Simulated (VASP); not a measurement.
# Sc2CuMo (I4/mmm) in VASP: a series of runs

Runs on Sc2CuMo. Level: PBE. Tasks: single point.

Everything below comes from runs of VASP 6.6.1. Logs are shortened: lines on timing, memory, paths and dates and some standing lists are left out, and cuts for length are marked.

## 1. The cell of the first run

Symmetry: I4/mmm, No. 139, tetragonal system. Conventional cell: a = 4.416 Å, b = 4.416 Å, c = 8.457 Å, α = 90.00°, β = 90.00°, γ = 90.00°. Within 4.0 Å of Sc (site symmetry -4m2) lie 4 Cu at 3.06 Å and 4 Mo at 3.06 Å and 4 Sc at 3.12 Å. Within 4.0 Å of Cu (site symmetry 4/mmm) lie 8 Sc at 3.06 Å and 4 Mo at 3.12 Å. Within 4.0 Å of Mo (site symmetry 4/mmm) lie 8 Sc at 3.06 Å and 4 Cu at 3.12 Å.

## 2. Single point, PBE (Al replaced by Sc, lengths x 1.111, strained)

INCAR

```
SYSTEM = Sc2CuMo
ALGO = Normal
EDIFF = 1E-6
ENCUT = 520
GGA = PE
ISIF = 2
ISMEAR = 0
LASPH = .TRUE.
LCHARG = .FALSE.
LREAL = .FALSE.
LWAVE = .FALSE.
NBANDS = 32
NELM = 100
PREC = Accurate
SIGMA = 0.1
```

KPOINTS

```
k-points
0
G
  6 6 6
  0 0 0
```

POSCAR

```
Sc2CuMo
1.0
   -2.2079789901      2.2079789901      4.2286761765
    2.2079789901     -2.2079789901      4.2286761765
    2.2079789901      2.2079789901     -4.2286761765
Sc Cu Mo
2 1 1
Direct
    0.7500000000      0.2500000000      0.5000000000
    0.2500000000      0.7500000000      0.5000000000
    0.5000000000      0.5000000000      0.0000000000
    0.0000000000      0.0000000000      0.0000000000
```

Potentials or basis: VASP PAW PBE potentials, release 64 (Sc_sv, Cu, Mo_sv).

Command:

```bash
$ cat potpaw_PBE.64/Sc_sv/POTCAR potpaw_PBE.64/Cu/POTCAR potpaw_PBE.64/Mo_sv/POTCAR > POTCAR
$ mpirun -np 1 vasp_std > vasp.out
```

OUTCAR:

```text
SYSTEM = Sc2CuMo
   EDIFF = 1E-6
   ENCUT = 520
   GGA = PE
   ISIF = 2
   ISMEAR = 0
   LASPH = .TRUE.
   LREAL = .FALSE.
   NELM = 100
   PREC = Accurate

 ion  position               nearest neighbor table
   1  0.750  0.250  0.500-   3 3.06   4 3.06   3 3.06   4 3.06   3 3.06   4 3.06   3 3.06   4 3.06
                             2 3.12   2 3.12   2 3.12   2 3.12
   2  0.250  0.750  0.500-   4 3.06   3 3.06   3 3.06   4 3.06   3 3.06   4 3.06   4 3.06   3 3.06
                             1 3.12   1 3.12   1 3.12   1 3.12
   3  0.500  0.500  0.000-   2 3.06   1 3.06   1 3.06   2 3.06   1 3.06   2 3.06   2 3.06   1 3.06
                             4 3.12   4 3.12   4 3.12   4 3.12
   4  0.000  0.000  0.000-   1 3.06   2 3.06   1 3.06   2 3.06   1 3.06   2 3.06   1 3.06   2 3.06
                             3 3.12   3 3.12   3 3.12   3 3.12

  LATTYP: Found a body centered tetragonal cell.
 ALAT       =     4.4159579802
 C/A-ratio  =     1.9151795354

  Lattice vectors:

 A1 = (  -2.2079789901,   2.2079789901,   4.2286761765)
 A2 = (   2.2079789901,  -2.2079789901,   4.2286761765)
 A3 = (   2.2079789901,   2.2079789901,  -4.2286761765)

Analysis of symmetry for initial positions (statically):
=====================================================================
 Subroutine PRICEL returns:
 Original cell was already a primitive cell.

 Routine SETGRP: Setting up the symmetry group for a
 body centered tetragonal supercell.

 Subroutine GETGRP returns: Found 16 space group operations
 (whereof 16 operations were pure point group operations)
 out of a pool of 16 trial point group operations.

The static configuration has the point symmetry D_4h.

Analysis of symmetry for dynamics (positions and initial velocities):
=====================================================================
 Subroutine PRICEL returns:
 Original cell was already a primitive cell.

 Routine SETGRP: Setting up the symmetry group for a
 body centered tetragonal supercell.

 Subroutine GETGRP returns: Found 16 space group operations
 (whereof 16 operations were pure point group operations)
 out of a pool of 16 trial point group operations.

The dynamic configuration has the point symmetry D_4h.

 Subroutine INISYM returns: Found 16 space group operations
 (whereof 16 operations are pure point group operations),
 and found     1 'primitive' translations

----------------------------------------------------------------------------------------

                                     Primitive cell

  volume of cell :      82.4621

  direct lattice vectors                    reciprocal lattice vectors
    -2.207978990  2.207978990  4.228676176     0.000000000  0.226451430  0.118240314
[... 95 lines left out ...]
   NFREE  =      0    steps in history (QN), initial steepest desc. (CG)
   ISIF   =      2    stress and relaxation
   ISYM   =      2    0-nonsym 1-usesym 2-fastsym
   POTIM  = 0.5000    time-step for ionic-motion
   TEBEG  =    0.0;   TEEND  =   0.0 temperature during run
   PSTRESS=    0.0 pullay stress
   NELECT =      47.0000    total number of electrons
   NUPDOWN=      -1.0000    fix difference up-down
   EMIN   =  10.00;   EMAX   =-10.00  energy-range for DOS
   EFERMI =   0.00;   METHOD = LEGACY
   ISMEAR =     0;   SIGMA  =   0.10  broadening in eV -4-tet -1-fermi 0-gaus
   EFERMI_NEDOS =   21; number of points for ismear=-14 and -15
   IALGO  =     38    algorithm
   IMIX   =      4    mixing-type and parameters
     AMIX     =   0.40;   BMIX     =  1.00
     AMIX_MAG =   1.60;   BMIX_MAG =  1.00
  volume/ion in A,a.u.               =      20.62       139.12
  Fermi-wavevector in a.u.,A,eV,Ry     =   1.357342  2.565005 25.067073  1.842378
  Thomas-Fermi vector in A             =   2.484269
   LORBIT       =      0    0 simple, 1 ext, 2 COOP (PROOUT), +10 PAW based schemes
   GGA     = PE    functional components
   LHFCALC =     F    Hartree Fock is set to
   AEXX    =    0.0000 exact exchange contribution
   IVDW    =     0    specifies the selected vdW correction
   LEPSILON=     F    determine dielectric tensor
   LRPA    =     F    only Hartree local field effects (RPA)
 non-spin polarized calculation
 Gauss-broadening in eV      SIGMA  =   0.10
  energy-cutoff  :      520.00
  volume of cell :       82.46
 maximum number of plane-waves:      2240
   NGX = 19   NGY = 19   NGZ = 19

 number of electron      47.0000011 magnetization

 Free energy of the ion-electron system (eV)
  ---------------------------------------------------
  ext. energy  EPLUGINS =         0.00000000
  ---------------------------------------------------
  free energy    TOTEN  =       -26.21918626 eV

  energy without entropy =      -26.19726294  energy(sigma->0) =      -26.20822460

 E-fermi :   5.1713     XC(G=0): -10.7599

 val. band max:        5.1703857160   @ k =   0.0000   0.0000   0.0000
 cond. band min:       5.2005301395   @ k =  -0.3333   0.3333   0.1667
 fundamental gap:      0.0301444236
 Fermi energy:         5.1712627278

 k-point     1 :       0.0000    0.0000    0.0000
  band No.  band energies     occupation
      1     -55.1368      2.00000
      2     -44.2457      2.00000
      3     -44.1785      2.00000
      4     -29.2916      2.00000
      5     -29.2916      2.00000
      6     -29.0553      2.00000
[... 829 lines left out ...]
     31       8.4556      0.00000
     32       8.4989      0.00000

 [... further k-points ...]

------------------------ aborting loop because EDIFF is reached ----------------------------------------

  FORCE on cell =-STRESS in cart. coord.  units (eV):
  Direction    XX          YY          ZZ          XY          YZ          ZX
  --------------------------------------------------------------------------------------
  -------------------------------------------------------------------------------------
  Total       -5.1517505     -5.1517505     -6.7046394      0.0000000     -0.0000000     -0.0000000
  in kB     -100.0947070   -100.0947070   -130.2661903      0.0000000     -0.0000000     -0.0000000
  external PRESSURE =    -110.1518681 kB  Pullay stress =       0.0000000 kB

 VOLUME and BASIS-vectors are now :
 -----------------------------------------------------------------------------
  energy-cutoff  :      520.00
  volume of cell :       82.46
      direct lattice vectors                 reciprocal lattice vectors
    -2.207978990  2.207978990  4.228676176     0.000000000  0.226451430  0.118240314
     2.207978990 -2.207978990  4.228676176     0.226451430  0.000000000  0.118240314
     2.207978990  2.207978990 -4.228676176     0.226451430  0.226451430  0.000000000

 POSITION                                       TOTAL-FORCE (eV/Angst)
 -----------------------------------------------------------------------------------
      0.00000      2.20798      2.11434        -0.000000      0.000000      0.000000
      2.20798      0.00000      2.11434         0.000000     -0.000000      0.000000
      0.00000      0.00000      4.22868        -0.000000     -0.000000     -0.000000
      0.00000      0.00000      0.00000        -0.000000     -0.000000     -0.000000
 -----------------------------------------------------------------------------------
    total drift:                               -0.000000     -0.000000      0.000000

  FREE ENERGIE OF THE ION-ELECTRON SYSTEM (eV)
  ---------------------------------------------------
  free  energy   TOTEN  =       -26.2191862567 eV

  energy  without entropy=      -26.1972629374  energy(sigma->0) =      -26.20822460
```

OSZICAR:

```text
N       E                     dE             d eps       ncg     rms          rms(c)
DAV:   1     0.720962500975E+03    0.72096E+03   -0.20974E+04  1928   0.172E+03
DAV:   2     0.326085567442E+02   -0.68835E+03   -0.67272E+03  2144   0.582E+02
DAV:   3    -0.266887557827E+02   -0.59297E+02   -0.54048E+02  3032   0.209E+02
DAV:   4    -0.297793500125E+02   -0.30906E+01   -0.29053E+01  3144   0.424E+01
DAV:   5    -0.298944543008E+02   -0.11510E+00   -0.11410E+00  2944   0.913E+00    0.168E+01
DAV:   6    -0.320807818693E+02   -0.21863E+01   -0.62877E+01  2328   0.164E+02    0.143E+01
DAV:   7    -0.266952359463E+02    0.53855E+01   -0.18262E+01  2360   0.424E+01    0.485E+00
DAV:   8    -0.263765443140E+02    0.31869E+00   -0.40677E+00  2968   0.228E+01    0.314E+00
DAV:   9    -0.263018633535E+02    0.74681E-01   -0.98202E-01  3144   0.726E+00    0.261E+00
DAV:  10    -0.262446476287E+02    0.57216E-01   -0.79277E-01  2888   0.164E+01    0.147E+00
DAV:  11    -0.262196106039E+02    0.25037E-01   -0.17746E-01  2424   0.702E+00    0.249E-01
DAV:  12    -0.262194069086E+02    0.20370E-03   -0.21482E-02  2720   0.178E+00    0.165E-01
DAV:  13    -0.262192820728E+02    0.12484E-03   -0.53338E-03  2856   0.105E+00    0.812E-02
DAV:  14    -0.262191904745E+02    0.91598E-04   -0.79747E-04  2872   0.446E-01    0.229E-02
DAV:  15    -0.262191898810E+02    0.59352E-06   -0.55283E-05  3112   0.700E-02    0.139E-02
DAV:  16    -0.262191864457E+02    0.34354E-05   -0.86172E-06  2640   0.422E-02    0.408E-03
DAV:  17    -0.262191862567E+02    0.18891E-06   -0.15282E-06  1704   0.214E-02
   1 F= -.26219186E+02 E0= -.26208225E+02  d E =-.219233E-01
```

stdout:

```text
POSCAR found type information on POSCAR ScCuMo
 POSCAR found :  3 types and       4 ions
 scaLAPACK will be used
 LDA part: xc-table for (Slater+PW92), standard interpolation
 POSCAR, INCAR and KPOINTS ok, starting setup
 FFT: planning ... GRIDC
 FFT: planning ... GRID_SOFT
 FFT: planning ... GRID
 WAVECAR not read
 entering main loop
```

It took 58 s on 1 thread of Intel Xeon Platinum 8559C (Emerald Rapids), shared host; peak memory 0.28 GiB.

Results:

| Quantity | Value |
| --- | --- |
| Free energy | -26.2192 eV |
| Pressure | -11.0 GPa |
| Band gap on the k mesh | zero (an odd number of electrons rules out a gap without spin polarisation) |

Stress tensor (GPa, compression positive):
```
-10.01   0.00   0.00
  0.00 -10.01   0.00
  0.00   0.00 -13.03
```

Levels at points of the mesh, in eV from the Fermi level:
```tsv
k point	band 22	band 23	band 24	band 25	band 26	band 27
(0.00, 0.00, 0.00)	-0.34	-0.23	-0.22	0.00	0.00	1.72
(0.50, 0.00, 0.00)	-0.92	-0.77	0.16	0.34	1.34	1.71
(0.50, 0.50, 0.00)	-0.26	0.17	0.31	0.41	0.76	0.78
(0.50, 0.50, 0.50)	-0.70	-0.69	0.25	0.78	1.98	1.98
```

Caveat: the cell differs from its parent crystal (Al replaced by Sc, lengths x 1.111, strained); the cell stands under tension.

## 3. Single point, PBE (Al replaced by Sc, lengths x 1.111, strained)

INCAR

```
SYSTEM = Sc2CuMo
PREC = Accurate
ENCUT = 520
EDIFF = 1E-6
ISMEAR = 0
SIGMA = 0.1
LREAL = .False.
LASPH = .True.
NELM = 100
ALGO = Normal
ISIF = 2
LWAVE = .False.
LCHARG = .False.
GGA = PE
NBANDS = 32
```

KPOINTS

```
Automatic mesh
0
Gamma
  14 14 14
  0 0 0
```

POSCAR is that of step 2.

Potentials or basis: VASP PAW PBE potentials, release 64 (Sc_sv, Cu, Mo_sv).

Command:

```bash
$ cat potpaw_PBE.64/Sc_sv/POTCAR potpaw_PBE.64/Cu/POTCAR potpaw_PBE.64/Mo_sv/POTCAR > POTCAR
$ mpirun -np 1 vasp_std > vasp.out
```

Wall time 7.1 min (1 thread of Intel Xeon Platinum 8559C (Emerald Rapids), shared host); peak memory 0.73 GiB.

The run converged. Its results:

```yaml
Free_energy: -26.2205 eV
Pressure: -11.0 GPa
Band_gap_on_the_k_mesh: zero (an odd number of electrons rules out a gap without spin polarisation)
```

Stress tensor (GPa, compression positive):
```
-10.00   0.00   0.00
  0.00 -10.00   0.00
  0.00   0.00 -13.01
```

Levels at points of the mesh, in eV from the Fermi level:
```
           k point  band 22  band 23  band 24  band 25  band 26  band 27
(0.00, 0.00, 0.00)    -0.33    -0.23    -0.21     0.00     0.00     1.72
(0.50, 0.00, 0.00)    -0.91    -0.76     0.16     0.34     1.34     1.72
(0.50, 0.50, 0.00)    -0.26     0.17     0.32     0.42     0.76     0.78
(0.50, 0.50, 0.50)    -0.69    -0.68     0.25     0.80     1.99     1.99
```

Caveat: the cell differs from its parent crystal (Al replaced by Sc, lengths x 1.111, strained); the cell stands under tension.

The gap in the log of VASP goes by the Fermi energy; the results here count the filled bands.